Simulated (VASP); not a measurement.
# MgTl (Pm-3m) in VASP: further runs

Runs on MgTl. Level: PBEsol. Tasks: relaxation of cell and atoms.

Everything below comes from runs of VASP 6.6.1. Logs are shortened: lines on timing, memory, paths and dates and some standing lists are left out, and cuts for length are marked.

## 1. The cell of the first run

Symmetry: Pm-3m, No. 221, cubic system. Conventional cell: a = 3.619 Å, b = 3.619 Å, c = 3.619 Å, α = 90.00°, β = 90.00°, γ = 90.00°. Mg (site symmetry m-3m) has 8 Tl at 3.13 Å and 6 Mg at 3.62 Å within 4.1 Å. Within 4.1 Å of Tl (site symmetry m-3m) lie 8 Mg at 3.13 Å and 6 Tl at 3.62 Å.

## 2. Relaxation of cell and atoms, PBEsol, target pressure 7 GPa, at which the enthalpy is minimised

INCAR reads:

```
SYSTEM = MgTl
  ALGO = Normal
  EDIFF = 1E-7
  EDIFFG = -0.002
  ENCUT = 600
  GGA = PS
  IBRION = 2
  ISIF = 3
  ISMEAR = -1
  LASPH = .TRUE.
  LCHARG = .FALSE.
  LREAL = .FALSE.
  LWAVE = .FALSE.
  NELM = 80
  NSW = 100
  PREC = Accurate
  PSTRESS = 70.0
  SIGMA = 0.1
```

KPOINTS reads:

```
k-points
0
G
  14 14 14
  0 0 0
```

POSCAR reads:

```
MgTl
1.0
    3.6186800118      0.0000000000      0.0000000000
    0.0000000000      3.6186800118      0.0000000000
    0.0000000000      0.0000000000      3.6186800118
Mg Tl
1 1
Direct
    0.0000000000      0.0000000000      0.0000000000
    0.5000000000      0.5000000000      0.5000000000
```

Potentials or basis: VASP PAW PBE potentials, release 64 (Mg, Tl_d).

On the command line:

```
> cat potpaw_PBE.64/Mg/POTCAR potpaw_PBE.64/Tl_d/POTCAR > POTCAR
> mpirun -np 1 vasp_std > vasp.out
```

OUTCAR:

```text
SYSTEM = MgTl
   EDIFF = 1E-7
   EDIFFG = -0.002
   ENCUT = 600
   GGA = PS
   IBRION = 2
   ISIF = 3
   ISMEAR = -1
   LASPH = .TRUE.
   LREAL = .FALSE.
   NELM = 80
   NSW = 100
   PREC = Accurate
   PSTRESS = 70.0

 ion  position               nearest neighbor table
   1  0.000  0.000  0.000-   2 3.13   2 3.13   2 3.13   2 3.13   2 3.13   2 3.13   2 3.13   2 3.13

   2  0.500  0.500  0.500-   1 3.13   1 3.13   1 3.13   1 3.13   1 3.13   1 3.13   1 3.13   1 3.13

  LATTYP: Found a simple cubic cell.
 ALAT       =     3.6186800118

  Lattice vectors:

 A1 = (   3.6186800118,   0.0000000000,   0.0000000000)
 A2 = (   0.0000000000,   3.6186800118,   0.0000000000)
 A3 = (   0.0000000000,   0.0000000000,   3.6186800118)

Analysis of symmetry for initial positions (statically):
=====================================================================
 Subroutine PRICEL returns:
 Original cell was already a primitive cell.

 Routine SETGRP: Setting up the symmetry group for a
 simple cubic supercell.

 Subroutine GETGRP returns: Found 48 space group operations
 (whereof 48 operations were pure point group operations)
 out of a pool of 48 trial point group operations.

The static configuration has the point symmetry O_h .

Analysis of symmetry for dynamics (positions and initial velocities):
=====================================================================
 Subroutine PRICEL returns:
 Original cell was already a primitive cell.

 Routine SETGRP: Setting up the symmetry group for a
 simple cubic supercell.

 Subroutine GETGRP returns: Found 48 space group operations
 (whereof 48 operations were pure point group operations)
 out of a pool of 48 trial point group operations.

The dynamic configuration has the point symmetry O_h .

 Subroutine INISYM returns: Found 48 space group operations
 (whereof 48 operations are pure point group operations),
 and found     1 'primitive' translations

----------------------------------------------------------------------------------------

                                     Primitive cell

  volume of cell :      47.3861

  direct lattice vectors                    reciprocal lattice vectors
     3.618680012  0.000000000  0.000000000     0.276343859  0.000000000  0.000000000
     0.000000000  3.618680012  0.000000000     0.000000000  0.276343859  0.000000000
     0.000000000  0.000000000  3.618680012     0.000000000  0.000000000  0.276343859

  length of vectors
     3.618680012  3.618680012  3.618680012     0.276343859  0.276343859  0.276343859

  position of ions in fractional coordinates (direct lattice)
     0.000000000  0.000000000  0.000000000
     0.500000000  0.500000000  0.500000000

  ion indices of the primitive-cell ions
   primitive index   ion index
                 1           1
                 2           2

----------------------------------------------------------------------------------------

 KPOINTS: k-points

Automatic generation of k-mesh.
 Grid dimensions read from file:
 generate k-points for:   14   14   14

 Generating k-lattice:

  Cartesian coordinates                     Fractional coordinates (reciprocal lattice)
     0.019738847  0.000000000  0.000000000     0.071428571  0.000000000  0.000000000
     0.000000000  0.019738847  0.000000000     0.000000000  0.071428571  0.000000000
     0.000000000  0.000000000  0.019738847     0.000000000  0.000000000  0.071428571

  Length of vectors
     0.019738847  0.019738847  0.019738847

  Shift w.r.t. Gamma in fractional coordinates (k-lattice)
     0.000000000  0.000000000  0.000000000

 Subroutine IBZKPT returns following result:
 ===========================================

 Found    120 irreducible k-points:

 Following reciprocal coordinates:
            Coordinates               Weight
  0.000000  0.000000  0.000000      1.000000
  0.071429  0.000000  0.000000      6.000000
  0.142857  0.000000  0.000000      6.000000
  0.214286  0.000000  0.000000      6.000000
  0.285714  0.000000  0.000000      6.000000
  0.357143  0.000000  0.000000      6.000000
[... 16 lines left out ...]
  0.285714  0.214286  0.000000     24.000000
  0.357143  0.214286  0.000000     24.000000
 [... further k-points ...]
   k-points           NKPTS =    120   k-points in BZ     NKDIM =    120   number of bands    NBANDS=     11
   number of dos      NEDOS =    301   number of ions     NIONS =      2
   total plane-waves  NPLWV =  27000
   dimension x,y,z NGX =    30 NGY =   30 NGZ =   30
   dimension x,y,z NGXF=    60 NGYF=   60 NGZF=   60
   ions per type =               1   1
   NGX,Y,Z   is equivalent  to a cutoff of  13.78, 13.78, 13.78 a.u.
   NGXF,Y,Z  is equivalent  to a cutoff of  27.56, 27.56, 27.56 a.u.
 SYSTEM =  MgTl
   PREC   = accura    normal or accurate (medium, high low for compatibility)
   ISTART =      0    job   : 0-new  1-cont  2-samecut
   ICHARG =      2    charge: 1-file 2-atom 10-const
   ISPIN  =      1    spin polarized calculation?
   LNONCOLLINEAR =      F non collinear calculations
   LSORBIT =      F    spin-orbit coupling
   LASPH  =      T    aspherical Exc in radial PAW
   ENCUT  =  600.0 eV  44.10 Ry    6.64 a.u.   7.23  7.23  7.23*2*pi/ulx,y,z
   NELM   =     80;   NELMIN=  2; NELMDL= -5     # of ELM steps
   EDIFF  = 0.1E-06   stopping-criterion for ELM
   LREAL  =      F    real-space projection
   EDIFFG = -.2E-02   stopping-criterion for IOM
   NSW    =    100    number of steps for IOM
   IBRION =      2    ionic relax: 0-MD 1-quasi-New 2-CG
   NFREE  =      1    steps in history (QN), initial steepest desc. (CG)
   ISIF   =      3    stress and relaxation
   ISYM   =      2    0-nonsym 1-usesym 2-fastsym
   POTIM  = 0.5000    time-step for ionic-motion
   TEBEG  =    0.0;   TEEND  =   0.0 temperature during run
   PSTRESS=   70.0 pullay stress
   NELECT =      15.0000    total number of electrons
   NUPDOWN=      -1.0000    fix difference up-down
   EMIN   =  10.00;   EMAX   =-10.00  energy-range for DOS
   EFERMI =   0.00;   METHOD = LEGACY
   ISMEAR =    -1;   SIGMA  =   0.10  broadening in eV -4-tet -1-fermi 0-gaus
   EFERMI_NEDOS =   21; number of points for ismear=-14 and -15
   IALGO  =     38    algorithm
   IMIX   =      4    mixing-type and parameters
     AMIX     =   0.40;   BMIX     =  1.00
     AMIX_MAG =   1.60;   BMIX_MAG =  1.00
  volume/ion in A,a.u.               =      23.69       159.89
  Fermi-wavevector in a.u.,A,eV,Ry     =   1.115720  2.108404 16.936944  1.244830
  Thomas-Fermi vector in A             =   2.252327
   LORBIT       =      0    0 simple, 1 ext, 2 COOP (PROOUT), +10 PAW based schemes
   GGA     = PS    functional components
   LHFCALC =     F    Hartree Fock is set to
   AEXX    =    0.0000 exact exchange contribution
   IVDW    =     0    specifies the selected vdW correction
   LEPSILON=     F    determine dielectric tensor
   LRPA    =     F    only Hartree local field effects (RPA)
 conjugate gradient relaxation of ions
 non-spin polarized calculation
  energy-cutoff  :      600.00
  volume of cell :       47.39
 maximum number of plane-waves:      1604
 NGX is ok and might be reduce to    30
   NGX = 15   NGY = 15   NGZ = 15

--------------------------------------- Ionic step        1  -------------------------------------------

 number of electron      15.0000001 magnetization

 Free energy of the ion-electron system (eV)
  ---------------------------------------------------
  ext. energy  EPLUGINS =         0.00000000
  ---------------------------------------------------
  free energy    TOTEN  =        -4.54083618 eV

  energy without entropy =       -4.51495474  energy(sigma->0) =       -4.52789546

 E-fermi :   5.5960     XC(G=0):  -9.9007

 val. band max:        5.5921424265   @ k =   0.5000   0.3571   0.3571
 cond. band min:       5.6062128662   @ k =   0.2857   0.2143   0.1429
 fundamental gap:      0.0140704397
 Fermi energy:         5.5959671002

 k-point     1 :       0.0000    0.0000    0.0000
  band No.  band energies     occupation
      1      -6.1905      2.00000
      2      -6.1905      2.00000
      3      -5.8231      2.00000
      4      -5.8231      2.00000
      5      -5.8231      2.00000
      6      -4.1025      2.00000
      7       8.0240      0.00000
      8       8.0240      0.00000
      9       8.0240      0.00000
     10       9.1259      0.00000
     11      10.8785      0.00000
[... 427 lines left out ...]
  FREE ENERGIE OF THE ION-ELECTRON SYSTEM (eV)
  ---------------------------------------------------
  free  energy   TOTEN  =        -4.4314856704 eV

  energy  without entropy=       -4.4109745070  energy(sigma->0) =       -4.42123009

  enthalpy is  TOTEN    =        -2.6154485225 eV   P V=        1.8160371479

[... ionic steps 4 to 12 ...]

--------------------------------------- Ionic step       13  -------------------------------------------

 number of electron      14.9999998 magnetization

------------------------ aborting loop because EDIFF is reached ----------------------------------------

  FORCE on cell =-STRESS in cart. coord.  units (eV):
  Direction    XX          YY          ZZ          XY          YZ          ZX
  --------------------------------------------------------------------------------------
  -------------------------------------------------------------------------------------
  Total        1.7896863      1.7896863      1.7896863     -0.0000000     -0.0000000      0.0000000
  in kB       68.8467930     68.8467930     68.8467930     -0.0000000     -0.0000000      0.0000000
  external PRESSURE =      -1.1532070 kB  Pullay stress =      70.0000000 kB
[... 61 lines left out ...]
  enthalpy is  TOTEN    =        -2.6154356209 eV   P V=        1.8188626724

--------------------------------------- Ionic step       15  -------------------------------------------

 number of electron      14.9999999 magnetization

 Free energy of the ion-electron system (eV)
  ---------------------------------------------------
  ext. energy  EPLUGINS =         0.00000000
  ---------------------------------------------------
  free energy    TOTEN  =        -4.43270877 eV

  energy without entropy =       -4.41217807  energy(sigma->0) =       -4.42244342

 E-fermi :   6.9016     XC(G=0): -10.4767

 val. band max:        6.8709545778   @ k =   0.5000   0.5000   0.0000
 cond. band min:       6.9100177204   @ k =   0.2857   0.2143   0.1429
 fundamental gap:      0.0390631426
 Fermi energy:         6.9015920170

 k-point     1 :       0.0000    0.0000    0.0000
  band No.  band energies     occupation
      1      -5.2725      2.00000
      2      -5.2725      2.00000
      3      -4.7450      2.00000
      4      -4.7450      2.00000
      5      -4.7450      2.00000
      6      -3.7256      2.00000
      7       9.4410      0.00000
      8       9.4410      0.00000
      9       9.4410      0.00000
     10      11.5838      0.00000
     11      12.3875      0.00000
[... 351 lines left out ...]
  FREE ENERGIE OF THE ION-ELECTRON SYSTEM (eV)
  ---------------------------------------------------
  free  energy   TOTEN  =        -4.4327087734 eV

  energy  without entropy=       -4.4121780722  energy(sigma->0) =       -4.42244342

  enthalpy is  TOTEN    =        -2.6154484136 eV   P V=        1.8172603598

 reached required accuracy - stopping structural energy minimisation
```

Wall time 3.2 min (1 thread of Intel Xeon Platinum 8488C (Sapphire Rapids), shared host); peak memory 0.25 GiB.

Results:

| Item | Value |
| --- | --- |
| Free energy | -4.4327 eV |
| Relaxed volume | 20.80 Å³/atom |
| Relaxed cell | a = 3.465 Å, b = 3.465 Å, c = 3.465 Å, α = 90.00°, β = 90.00°, γ = 90.00° |
| Space group after relaxing (to 0.1 Å) | Pm-3m (No. 221) |
| Energy change on relaxing (the run minimises the enthalpy) | +54.1 meV/atom |
| Ionic steps | 15 |
| Pressure after relaxing | 7.0 GPa |
| Band gap on the k mesh | zero (an odd number of electrons rules out a gap without spin polarisation) |

Step by step:
| step | energy change (eV) | largest force (eV/Å) | pressure (GPa) | volume (Å³) |
| --- | --- | --- | --- | --- |
| 1 | 0.0000 | 0.0000 | -0.14 | 47.39 |
| 2 | 0.1623 | 0.0000 | 8.99 | 40.50 |
| 3 | 0.1094 | 0.0000 | 7.02 | 41.57 |
| 4 | 0.1045 | 0.0000 | 6.83 | 41.68 |
| 5 | 0.1046 | 0.0000 | 6.84 | 41.67 |
| 6 | 0.1050 | 0.0000 | 6.85 | 41.67 |
| 7 | 0.1050 | 0.0000 | 6.85 | 41.67 |
| 8 | 0.1050 | 0.0000 | 6.85 | 41.67 |
| 9 | 0.1050 | 0.0000 | 6.85 | 41.67 |
| 10 | 0.1051 | 0.0000 | 6.85 | 41.66 |
| 11 | 0.1052 | 0.0000 | 6.86 | 41.66 |
| 12 | 0.1054 | 0.0000 | 6.86 | 41.66 |
| 13 | 0.1057 | 0.0000 | 6.88 | 41.65 |
| 14 | 0.1065 | 0.0000 | 6.92 | 41.63 |
| 15 | 0.1081 | 0.0000 | 6.99 | 41.59 |

Final structure:
```xyz
2
Lattice="3.4648 0.0000 0.0000 0.0000 3.4648 0.0000 0.0000 0.0000 3.4648" Properties=species:S:1:pos:R:3 pbc="T T T"
Mg    0.0000    0.0000    0.0000
Tl    1.7324    1.7324    1.7324
```

Caveat: the cell is relaxed towards a set pressure, so the run minimises the enthalpy, not the energy; the PAW data sets were made with another functional, which shifts forces and pressure a little; spin-orbit coupling is left out, which moves the levels of the heavy elements.

## 3. Relaxation of cell and atoms, PBEsol, target pressure 10 GPa, at which the enthalpy is minimised

INCAR reads:

```
SYSTEM = MgTl
PREC = Accurate
ENCUT = 600
EDIFF = 1E-7
ISMEAR = -1
SIGMA = 0.1
LREAL = .False.
LASPH = .True.
NELM = 80
ALGO = Normal
ISIF = 3
LWAVE = .False.
LCHARG = .False.
GGA = PS
IBRION = 2
NSW = 100
EDIFFG = -0.002
PSTRESS = 100.0
```

KPOINTS reads:

```
Automatic mesh
0
Gamma
  14 14 14
  0 0 0
```

POSCAR is that of step 2.

Potentials or basis: VASP PAW PBE potentials, release 64 (Mg, Tl_d).

On the command line:

```
> cat potpaw_PBE.64/Mg/POTCAR potpaw_PBE.64/Tl_d/POTCAR > POTCAR
> mpirun -np 1 vasp_std > vasp.out
```

Wall time 91 s (1 thread of Intel Xeon Platinum 8488C (Sapphire Rapids), shared host); peak memory 0.25 GiB.

The run converged. Its results:

```
Free energy                                                : -4.3490 eV
Relaxed volume                                             : 20.00 Å³/atom
Relaxed cell                                               : a = 3.420 Å, b = 3.420 Å, c = 3.420 Å, α = 90.00°, β = 90.00°, γ = 90.00°
Space group after relaxing (to 0.1 Å)                      : Pm-3m (No. 221)
Energy change on relaxing (the run minimises the enthalpy) : +95.9 meV/atom
Ionic steps                                                : 3
Pressure after relaxing                                    : 10.0 GPa
Band gap on the k mesh                                     : zero (an odd number of electrons rules out a gap without spin polarisation)
```

Step by step:
```
step  energy change (eV)  largest force (eV/Å)  pressure (GPa)  volume (Å³)
   1              0.0000                0.0000           -0.14        47.39
   2              0.3625                0.0000           15.33        37.83
   3              0.1918                0.0000           10.01        40.01
```

Final structure:
```
Mg Tl
1.0
     3.42011    0.00000    0.00000
     0.00000    3.42011    0.00000
     0.00000    0.00000    3.42011
Mg Tl
1 1
Direct
  0.00000 0.00000 0.00000
  0.50000 0.50000 0.50000
```

Levels at points of the mesh, in eV from the Fermi level:
| k point | band 5 | band 6 | band 7 | band 8 | band 9 | band 10 | band 11 |
| --- | --- | --- | --- | --- | --- | --- | --- |
| (0.00, 0.00, 0.00) | -11.73 | -10.93 | 2.57 | 2.57 | 2.57 | 5.06 | 5.55 |
| (0.50, 0.00, 0.00) | -11.71 | -8.06 | -5.79 | 5.08 | 5.08 | 5.95 | 7.32 |
| (0.50, 0.50, 0.00) | -11.43 | -5.67 | -3.29 | -3.29 | 0.04 | 8.48 | 9.10 |
| (0.50, 0.50, 0.50) | -11.42 | -3.22 | -0.72 | -0.72 | -0.72 | 2.31 | 2.31 |

Caveat: the cell is relaxed towards a set pressure, so the run minimises the enthalpy, not the energy; the volume moved by over 15 % at a fixed basis, so the end points are rough; the PAW data sets were made with another functional, which shifts forces and pressure a little; spin-orbit coupling is left out, which moves the levels of the heavy elements.

## 4. Relaxation of cell and atoms, PBEsol, target pressure 15 GPa, at which the enthalpy is minimised

INCAR reads:

```
SYSTEM = MgTl
ALGO     = Normal         ! electronic algorithm
EDIFF    = 1E-6           ! SCF threshold, eV
EDIFFG   = -0.002         ! ionic threshold
ENCUT    = 600            ! plane-wave cutoff, eV
GGA      = PS             ! functional
IBRION   = 2              ! ionic algorithm
ISIF     = 3              ! what is computed and relaxed
ISMEAR   = -1             ! smearing method
LASPH    = .TRUE.         ! aspherical terms in the spheres
LCHARG   = .FALSE.        ! write CHGCAR
LREAL    = .FALSE.        ! projectors in reciprocal space
LWAVE    = .FALSE.        ! write WAVECAR
NELM     = 60             ! most SCF steps
NSW      = 100            ! ionic steps
PREC     = Accurate       ! precision mode
PSTRESS  = 150.0        
SIGMA    = 0.1            ! smearing width, eV
```

KPOINTS reads:

```
k-points
0
G
  14 14 14
  0 0 0
```

POSCAR is that of step 3.

On the command line:

```
> cat potpaw_PBE.64/Mg/POTCAR potpaw_PBE.64/Tl_d/POTCAR > POTCAR
> mpirun -np 1 vasp_std > vasp.out
```

It took 2 min on 1 thread of Intel Xeon Platinum 8488C (Sapphire Rapids), shared host; peak memory 0.25 GiB.

The run converged. Its results:

- Free energy: -4.1894 eV
- Relaxed volume: 18.97 Å³/atom
- Relaxed cell: a = 3.360 Å, b = 3.360 Å, c = 3.360 Å, α = 90.00°, β = 90.00°, γ = 90.00°
- Space group after relaxing (to 0.1 Å): Pm-3m (No. 221)
- Energy change on relaxing (the run minimises the enthalpy): +175.7 meV/atom
- Ionic steps: 6
- Pressure after relaxing: 15.0 GPa
- Band gap on the k mesh: zero (an odd number of electrons rules out a gap without spin polarisation)

Step by step:
| step | energy change (eV) | largest force (eV/Å) | pressure (GPa) | volume (Å³) |
| --- | --- | --- | --- | --- |
| 1 | 0.0000 | 0.0000 | -0.15 | 47.39 |
| 2 | 0.9524 | 0.0000 | 31.12 | 33.62 |
| 3 | 0.3435 | 0.0000 | 14.75 | 38.03 |
| 4 | 0.3598 | 0.0000 | 15.25 | 37.85 |
| 5 | 0.3458 | 0.0000 | 14.78 | 38.00 |
| 6 | 0.3515 | 0.0000 | 15.01 | 37.94 |

Final structure:
```cif
data_structure
_symmetry_space_group_name_H-M 'P 1'
_symmetry_Int_Tables_number 1
_cell_length_a 3.3603
_cell_length_b 3.3603
_cell_length_c 3.3603
_cell_angle_alpha 90.000
_cell_angle_beta 90.000
_cell_angle_gamma 90.000
_cell_volume 37.94
loop_
_atom_site_label
_atom_site_type_symbol
_atom_site_fract_x
_atom_site_fract_y
_atom_site_fract_z
_atom_site_occupancy
Mg1 Mg 0.00000 0.00000 0.00000 1
Tl1 Tl 0.50000 0.50000 0.50000 1
```

Levels at points of the mesh, in eV from the Fermi level:
```
           k point  band 5  band 6  band 7  band 8  band 9  band 10  band 11
(0.00, 0.00, 0.00)  -11.86  -11.36    2.61    2.61    2.61     5.59     5.63
(0.50, 0.00, 0.00)  -11.83   -8.27   -6.08    5.20    5.20     5.90     7.75
(0.50, 0.50, 0.00)  -11.52   -5.73   -3.52   -3.52    0.14     8.89     9.38
(0.50, 0.50, 0.50)  -11.51   -3.07   -0.86   -0.86   -0.86     2.40     2.40
```

Caveat: the cell is relaxed towards a set pressure, so the run minimises the enthalpy, not the energy; the volume moved by over 15 % at a fixed basis, so the end points are rough; the PAW data sets were made with another functional, which shifts forces and pressure a little; spin-orbit coupling is left out, which moves the levels of the heavy elements.

## 5. The runs side by side

```csv
cell,gap on the mesh (eV),pressure (GPa)
relaxed to 7 GPa,none,7.0
relaxed to 10 GPa,none,10.0
relaxed to 15 GPa,none,15.0
```

Alike in all rows: task relaxation of cell and atoms; level PBEsol; potentials or basis VASP PAW PBE potentials, release 64 (Mg, Tl_d); no spin polarisation; k mesh 14 × 14 × 14; cutoff (eV) 600; smearing fermi-dirac 0.1 eV.

Caveats: the cell is relaxed towards a set pressure, so the run minimises the enthalpy, not the energy; the PAW data sets were made with another functional, which shifts forces and pressure a little; spin-orbit coupling is left out, which moves the levels of the heavy elements; the volume moved by over 15 % at a fixed basis, so the end points are rough (at least some runs).

Absolute energies hang on the potentials; compare differences alone.

The gap in the log of VASP goes by the Fermi energy; the results here count the filled bands.